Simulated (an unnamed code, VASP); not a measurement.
**Cross-check of ZnCr2Se4 between VASP and the unnamed code**

Wanted: the spread between two codes on one cell, functional and k mesh. The cell is taken from a series of VASP runs on this material, whose earlier steps may have relaxed, scaled or displaced it; both programs get it as it stands.

Program: the unnamed code. Level of theory: plane waves, with VASP 6.6.1 beside it; single point at PBE, DFT+U. Results are calculated unless marked as measured.

In doubt: warnings of the run leave room for a lower electronic state, so energies may not be the lowest and differences between runs may mislead.

## 1. The starting structure

It takes space group Fd-3m (No. 227, cubic). Conventional cell: a = 10.440 Å, b = 10.440 Å, c = 10.440 Å, α = 90.00°, β = 90.00°, γ = 90.00°. Nearest to Zn lie 4 Se at 2.44 Å. Cr has 6 Se at 2.51 Å nearest. Se has 1 Zn at 2.44 Å and 3 Cr at 2.51 Å nearest. Farther neighbours and most contacts between anions are not listed.

As a file:

```
Zn Cr Se
1.0
     0.00000    5.22000    5.22000
     5.22000    0.00000    5.22000
     5.22000    5.22000    0.00000
Zn Cr Se
2 4 8
Direct
  0.00000 0.00000 0.00000
  0.25000 0.25000 0.25000
  0.62500 0.62500 0.62500
  0.12500 0.62500 0.62500
  0.62500 0.62500 0.12500
  0.62500 0.12500 0.62500
  0.38490 0.38490 0.38490
  0.40470 0.86510 0.86510
  0.38490 0.38490 0.84530
  0.86510 0.40470 0.86510
  0.84530 0.38490 0.38490
  0.86510 0.86510 0.86510
  0.38490 0.84530 0.38490
  0.86510 0.86510 0.40470
```

## 2. VASP: single point, PBE, DFT+U

With cell and atoms fixed, the geometry can't cause a difference; cores, projectors, grids and the points listed under the comparison can.

Lines of VASP's logs that name or quote its potential files are left out.

File INCAR:

```
SYSTEM = ZnCr2Se4
PREC = Normal
ENCUT = 350
EDIFF = 1E-06
NELM = 150
ISMEAR = -1
SIGMA = 0.05
LREAL = .FALSE.
ALGO = Normal
GGA = PE
NBANDS = 77
ISPIN = 2
MAGMOM = 0 0 3 3 -3 -3 0 0 0 0 0 0 0 0
LDAU = .TRUE.
LDAUTYPE = 2
LDAUL = -1 2 -1
LDAUU = 0 3.5 0
LDAUJ = 0 0 0
LDAUPRINT = 1
LASPH = .TRUE.
LMAXMIX = 4
LORBIT = 11
LWAVE = .FALSE.
LCHARG = .TRUE.
KPAR = 4
AMIX = 0.2
BMIX = 1E-04
AMIX_MAG = 0.8
BMIX_MAG = 1E-04
```

File POSCAR:

```
ZnCr2Se4
1.0
    0.0000000000      5.2200000000      5.2200000000
    5.2200000000      0.0000000000      5.2200000000
    5.2200000000      5.2200000000      0.0000000000
Zn Cr Se
2 4 8
Direct
    0.0000000000      0.0000000000      0.0000000000
    0.2500000000      0.2500000000      0.2500000000
    0.6250000000      0.6250000000      0.6250000000
    0.1250000000      0.6250000000      0.6250000000
    0.6250000000      0.6250000000      0.1250000000
    0.6250000000      0.1250000000      0.6250000000
    0.3849000000      0.3849000000      0.3849000000
    0.4047000000      0.8651000000      0.8651000000
    0.3849000000      0.3849000000      0.8453000000
    0.8651000000      0.4047000000      0.8651000000
    0.8453000000      0.3849000000      0.3849000000
    0.8651000000      0.8651000000      0.8651000000
    0.3849000000      0.8453000000      0.3849000000
    0.8651000000      0.8651000000      0.4047000000
```

File KPOINTS:

```
Automatic mesh
0
Gamma
6 6 6
0 0 0
```

Potentials, in the order of the species: Zn, Cr_pv and Se (PBE family, release 64).

On the command line:

```console
$ mpirun -np 4 vasp_std
```

Numbers of over 12 decimals in the logs are rounded to 6 here.

Output:

```text
[banner, memory and clock lines left out]
running    4 mpi-ranks, on    1 nodes
 distrk:  each k-point on    1 cores,    4 groups
 distr:  one band on    1 cores,    1 groups

 POSCAR found type information on POSCAR ZnCrSe
 POSCAR found :  3 types and      14 ions
 LDA part: xc-table for (Slater+PW92), standard interpolation
 POSCAR, INCAR and KPOINTS ok, starting setup
 FFT: planning ... GRIDC
 FFT: planning ... GRID_SOFT
 FFT: planning ... GRID
 WAVECAR not read
 entering main loop
       N       E                     dE             d eps       ncg     rms          rms(c)
DAV:   1     0.106425932110E+04    0.10643E+04   -0.47540E+04 10208   0.123E+03
DAV:   2     0.723131495368E+02   -0.99195E+03   -0.94968E+03  9264   0.376E+02
DAV:   3    -0.614502423766E+02   -0.13376E+03   -0.12750E+03 11184   0.135E+02
DAV:   4    -0.688768465936E+02   -0.74266E+01   -0.73543E+01 11024   0.304E+01
DAV:   5    -0.690174027295E+02   -0.14056E+00   -0.14026E+00 11752   0.431E+00    0.255E+01
DAV:   6    -0.672188866389E+02    0.17985E+01   -0.29642E+01 12158   0.318E+01    0.149E+01
DAV:   7    -0.675591215746E+02   -0.34023E+00   -0.39772E+00 12875   0.142E+01    0.113E+01
DAV:   8    -0.676557733820E+02   -0.96652E-01   -0.17529E+00 12417   0.725E+00    0.729E+00
DAV:   9    -0.677722154939E+02   -0.11644E+00   -0.73979E-01 10743   0.620E+00    0.255E+00
DAV:  10    -0.677898751742E+02   -0.17660E-01   -0.25468E-02 10568   0.114E+00    0.114E+00
DAV:  11    -0.677915416802E+02   -0.16665E-02   -0.18745E-02 11712   0.133E+00    0.405E-01
DAV:  12    -0.677919282646E+02   -0.38658E-03   -0.92629E-03 10904   0.441E-01    0.216E-01
DAV:  13    -0.677920586021E+02   -0.13034E-03   -0.15276E-03 12763   0.276E-01    0.136E-01
DAV:  14    -0.677922026417E+02   -0.14404E-03   -0.35392E-04 10936   0.118E-01    0.814E-02
DAV:  15    -0.677922919812E+02   -0.89340E-04   -0.14182E-04 12696   0.571E-02    0.250E-02
DAV:  16    -0.677922998330E+02   -0.78518E-05   -0.28700E-05 10859   0.297E-02    0.874E-03
DAV:  17    -0.677923001244E+02   -0.29132E-06   -0.19527E-06  8294   0.695E-03
   1 F= -.67792300E+02 E0= -.67792280E+02  d E =-.401517E-04  mag=     0.0000
```

OUTCAR, selected parts (step 2):

```text
ion  position               nearest neighbor table
   1  0.000  0.000  0.000-   8 2.44  10 2.44  14 2.44  12 2.44
   2  0.250  0.250  0.250-   9 2.44  11 2.44  13 2.44   7 2.44
   3  0.625  0.625  0.625-   8 2.51   9 2.51  10 2.51  11 2.51  13 2.51  14 2.51
   4  0.125  0.625  0.625-   7 2.51  12 2.51  10 2.51   9 2.51  13 2.51  14 2.51
   5  0.625  0.625  0.125-   7 2.51  12 2.51  10 2.51  11 2.51   8 2.51  13 2.51
   6  0.625  0.125  0.625-   7 2.51  12 2.51   9 2.51  11 2.51   8 2.51  14 2.51
   7  0.385  0.385  0.385-   2 2.44   4 2.51   5 2.51   6 2.51
   8  0.405  0.865  0.865-   1 2.44   3 2.51   5 2.51   6 2.51
   9  0.385  0.385  0.845-   2 2.44   3 2.51   4 2.51   6 2.51
  10  0.865  0.405  0.865-   1 2.44   3 2.51   4 2.51   5 2.51
  11  0.845  0.385  0.385-   2 2.44   3 2.51   5 2.51   6 2.51
  12  0.865  0.865  0.865-   1 2.44   4 2.51   5 2.51   6 2.51
  13  0.385  0.845  0.385-   2 2.44   3 2.51   4 2.51   5 2.51
  14  0.865  0.865  0.405-   1 2.44   3 2.51   4 2.51   6 2.51

  LATTYP: Found a face centered cubic cell.
 ALAT       =    10.4400000000

 Subroutine GETGRP returns: Found 48 space group operations
 (whereof 24 operations were pure point group operations)

The static configuration has the point symmetry T_d .
 The point group associated with its full space group is O_h .

 Found     30 irreducible k-points:

   k-points           NKPTS =     30   k-points in BZ     NKDIM =     30   number of bands    NBANDS=     77

   dimension x,y,z NGX =    36 NGY =   36 NGZ =   36
   dimension x,y,z NGXF=    72 NGYF=   72 NGZF=   72

   ENCUT  =  350.0 eV  25.72 Ry    5.07 a.u.  11.26 11.26 11.26*2*pi/ulx,y,z

   NELECT =     120.0000    total number of electrons

 k-points in reciprocal lattice and weights: Automatic mesh
   0.00000000  0.00000000  0.00000000       0.005
   0.16666667  0.00000000  0.00000000       0.037
   0.33333333  0.00000000  0.00000000       0.037
   0.50000000  0.00000000  0.00000000       0.019
   0.16666667  0.16666667  0.00000000       0.019
   0.00000000  0.16666667  0.16666667       0.009
   0.33333333  0.16666667  0.00000000       0.074
   0.00000000  0.33333333  0.16666667       0.037
   0.50000000  0.16666667  0.00000000       0.074
[...]
0.16666667 -0.33333333  0.50000000       0.019
   0.50000000  0.16666667 -0.33333333       0.019

atom =   3  type =  2  l = 2

 onsite density matrix

spin component  1

  0.9121 -0.0032 -0.0081 -0.0036 -0.0027
 -0.0032  0.9096  0.0062 -0.0032 -0.0107
 -0.0081  0.0062  0.4118  0.0064 -0.0094
 -0.0036 -0.0032  0.0064  0.9121  0.0057
 -0.0027 -0.0107 -0.0094  0.0057  0.4226

spin component  2

  0.0271 -0.0005  0.0022 -0.0002 -0.0004
 -0.0005  0.0309 -0.0007 -0.0005  0.0013
  0.0022 -0.0007  0.2088 -0.0007  0.0049
 -0.0002 -0.0005 -0.0007  0.0271 -0.0021
 -0.0004  0.0013  0.0049 -0.0021  0.2031

 occupancies and eigenvectors

  o =  0.0268  v =  0.0000  0.0000  0.0000  0.0000  0.0000  0.6968  0.1701 -0.0052  0.6968  0.0089      0.0000  0.0000  0.0000  0.0000  0.0000  0.0000  0.0000  0.0000  0.0000  0.0000
  o =  0.0273  v =  0.0000  0.0000  0.0000  0.0000  0.0000  0.7070  0.0000 -0.0112 -0.7070 -0.0064      0.0000  0.0000  0.0000  0.0000  0.0000  0.0000  0.0000  0.0000  0.0000  0.0000
  o =  0.0310  v =  0.0000  0.0000  0.0000  0.0000  0.0000  0.1202 -0.9854 -0.0054  0.1202  0.0093      0.0000  0.0000  0.0000  0.0000  0.0000  0.0000  0.0000  0.0000  0.0000  0.0000
  o =  0.2002  v =  0.0000  0.0000  0.0000  0.0000  0.0000 -0.0085  0.0088 -0.4999 -0.0085  0.8659      0.0000  0.0000  0.0000  0.0000  0.0000  0.0000  0.0000  0.0000  0.0000  0.0000
  o =  0.2117  v =  0.0000  0.0000  0.0000  0.0000  0.0000  0.0091 -0.0000  0.8660 -0.0091  0.5000      0.0000  0.0000  0.0000  0.0000  0.0000  0.0000  0.0000  0.0000  0.0000  0.0000
  o =  0.4061  v =  0.0165  0.0000  0.8658 -0.0165  0.4999  0.0000  0.0000  0.0000  0.0000  0.0000      0.0000  0.0000  0.0000  0.0000  0.0000  0.0000  0.0000  0.0000  0.0000  0.0000
[...]
o =  0.9160  v =  0.0000  0.0000  0.0000  0.0000  0.0000  0.7069  0.0000  0.0202  0.7069  0.0116      0.0000  0.0000  0.0000  0.0000  0.0000  0.0000  0.0000  0.0000  0.0000  0.0000

 average (electrostatic) potential at core
       1 -35.0049       2 -35.0049       3 -72.2135       4 -72.2135       5 -72.2135
       6 -72.2135       7 -53.6303       8 -53.6303       9 -53.6303      10 -53.6303
      11 -53.6303      12 -53.6303      13 -53.6303      14 -53.6303

 E-fermi :   4.6377

 spin component 1
 k-point     1 :       0.0000    0.0000    0.0000
  band No.  band energies     occupation
    ...
     56       2.7312      1.00000
     57       2.8591      1.00000
     58       4.2657      0.99941
     59       4.2659      0.99941
     60       4.2685      0.99938
     61       5.6304      0.00000
     62       5.9975      0.00000
     63       6.1453      0.00000
     64       6.1501      0.00000
     65       6.4214      0.00000
    ...

 k-point     2 :       0.1667    0.0000    0.0000
  band No.  band energies     occupation
    ...
     56       2.7272      1.00000
     57       2.7978      1.00000
     58       3.6583      1.00000
     59       4.2060      0.99982
     60       4.2171      0.99978
     61       5.8331      0.00000
     62       5.9010      0.00000
     63       6.1036      0.00000
     64       6.1254      0.00000
     65       6.2698      0.00000
    ...

 k-point     3 :       0.3333    0.0000    0.0000
  band No.  band energies     occupation
    ...
     56       2.8650      1.00000
     57       2.9387      1.00000
     58       2.9391      1.00000
     59       3.9870      1.00000
     60       4.0167      1.00000
     61       5.7321      0.00000
     62       5.7609      0.00000
     63       6.0173      0.00000
     64       6.0204      0.00000
     65       6.4629      0.00000
    ...

 k-point     4 :       0.5000    0.0000    0.0000
  band No.  band energies     occupation
    ...
     56       2.9858      1.00000
     57       3.0312      1.00000
     58       3.1984      1.00000
     59       3.7979      1.00000
     60       3.7981      1.00000
     61       5.6687      0.00000
     62       5.7216      0.00000
     63       5.9208      0.00000
     64       5.9749      0.00000
     65       6.5791      0.00000
    ...

 k-point     5 :       0.1667    0.1667    0.0000
  band No.  band energies     occupation
    ...
     56       2.7336      1.00000
     57       2.7650      1.00000
     58       3.6617      1.00000
     59       4.0900      0.99998
     60       4.0906      0.99998
     61       5.6956      0.00000
     62       5.8159      0.00000
     63       5.9973      0.00000
     64       6.2565      0.00000
     65       6.4316      0.00000
    ...

 k-point     6 :       0.0000    0.1667    0.1667
  band No.  band energies     occupation
    ...
     56       2.6833      1.00000
     57       2.8241      1.00000
     58       3.6454      1.00000
     59       4.0746      0.99999
     60       4.1195      0.99997
     61       5.5315      0.00000
     62       6.0409      0.00000
     63       6.0612      0.00000
     64       6.1418      0.00000
     65       6.2125      0.00000
    ...

  Total       11.2219082     10.8386827     10.8386827      0.0000000      0.0000000      0.0000000
  in kB       63.2027229     61.0443651     61.0443651      0.0000000      0.0000000      0.0000000
  external PRESSURE =      61.7638177 kB  Pullay stress =       0.0000000 kB

  energy-cutoff  :      350.00
  volume of cell :      284.47
      direct lattice vectors                 reciprocal lattice vectors
     0.000000000  5.220000000  5.220000000    -0.095785441  0.095785441  0.095785441
     5.220000000  0.000000000  5.220000000     0.095785441 -0.095785441  0.095785441
     5.220000000  5.220000000  0.000000000     0.095785441  0.095785441 -0.095785441

 POSITION                                       TOTAL-FORCE (eV/Angst)
 -----------------------------------------------------------------------------------
      0.00000      0.00000      0.00000        -0.000000     -0.000000     -0.000000
      2.61000      2.61000      2.61000        -0.000000     -0.000000     -0.000000
      6.52500      6.52500      6.52500        -0.000000     -0.000000     -0.000000
      6.52500      3.91500      3.91500        -0.000000     -0.000000     -0.000000
      3.91500      3.91500      6.52500        -0.000000     -0.000000     -0.000000
      3.91500      6.52500      3.91500        -0.000000     -0.000000     -0.000000
      4.01836      4.01836      4.01836        -0.313660     -0.288534     -0.288534
      9.03164      6.62836      6.62836         0.313660     -0.288534     -0.288534
      6.42164      6.42164      4.01836         0.313660      0.288534     -0.288534
      6.62836      9.03164      6.62836        -0.313660      0.288534     -0.288534
      4.01836      6.42164      6.42164        -0.313660      0.288534      0.288534
      9.03164      9.03164      9.03164         0.313660      0.288534      0.288534
      6.42164      4.01836      6.42164         0.313660     -0.288534      0.288534
      6.62836      6.62836      9.03164        -0.313660     -0.288534      0.288534
 -----------------------------------------------------------------------------------
    total drift:                                0.000000      0.000000      0.000000

  FREE ENERGIE OF THE ION-ELECTRON SYSTEM (eV)
  ---------------------------------------------------
  free  energy   TOTEN  =       -67.7923001244 eV

  energy  without entropy=      -67.7922599727  energy(sigma->0) =      -67.79228005

 total charge
# of ion       s       p       d       tot
------------------------------------------
    1        0.538   0.451   9.777  10.766
    2        0.538   0.451   9.777  10.766
    3        0.286   6.276   4.041  10.602
    4        0.286   6.276   4.041  10.602
    5        0.286   6.276   4.041  10.602
    6        0.286   6.276   4.041  10.602
    7        1.442   2.453   0.036   3.930
    8        1.442   2.453   0.036   3.930
    9        1.442   2.453   0.036   3.930
   10        1.442   2.453   0.036   3.930
   11        1.442   2.453   0.036   3.930
   12        1.442   2.453   0.036   3.930
   13        1.442   2.453   0.036   3.930
   14        1.442   2.453   0.036   3.930
--------------------------------------------------
tot         13.752  45.632  36.002  95.386

 magnetization (x)
# of ion       s       p       d       tot
------------------------------------------
    1        0.000   0.000   0.000   0.000
    2        0.000   0.000   0.000   0.000
    3        0.029   0.032   3.063   3.123
    4        0.029   0.032   3.063   3.123
    5       -0.029  -0.032  -3.063  -3.123
    6       -0.029  -0.032  -3.063  -3.123
    7        0.003   0.040  -0.003   0.041
    8        0.003   0.040  -0.003   0.041
    9       -0.003  -0.040   0.003  -0.041
   10       -0.003  -0.040   0.003  -0.041
   11        0.003   0.040  -0.003   0.041
   12        0.003   0.040  -0.003   0.041
   13       -0.003  -0.040   0.003  -0.041
   14       -0.003  -0.040   0.003  -0.041
--------------------------------------------------
tot          0.000   0.000   0.000   0.000

[... 5 further parts left out ...]
```

The run ends at a pressure of 6.18 GPa, with forces up to 0.51 eV/Å.

[end of part 1 of 2]

[Lines on the potential files, build, host, timing and source positions are cut from VASP's logs without a mark.]

[Logs are printed without paths, hosts, clocks, repeated set-up lines and the standing remarks that a program may print on its own settings, such as how far it seeks lower states.]

[Hosts, paths, dates, database ids (printed as entryN), source tags and the programs' standing remarks are cut or masked in the printed files.]
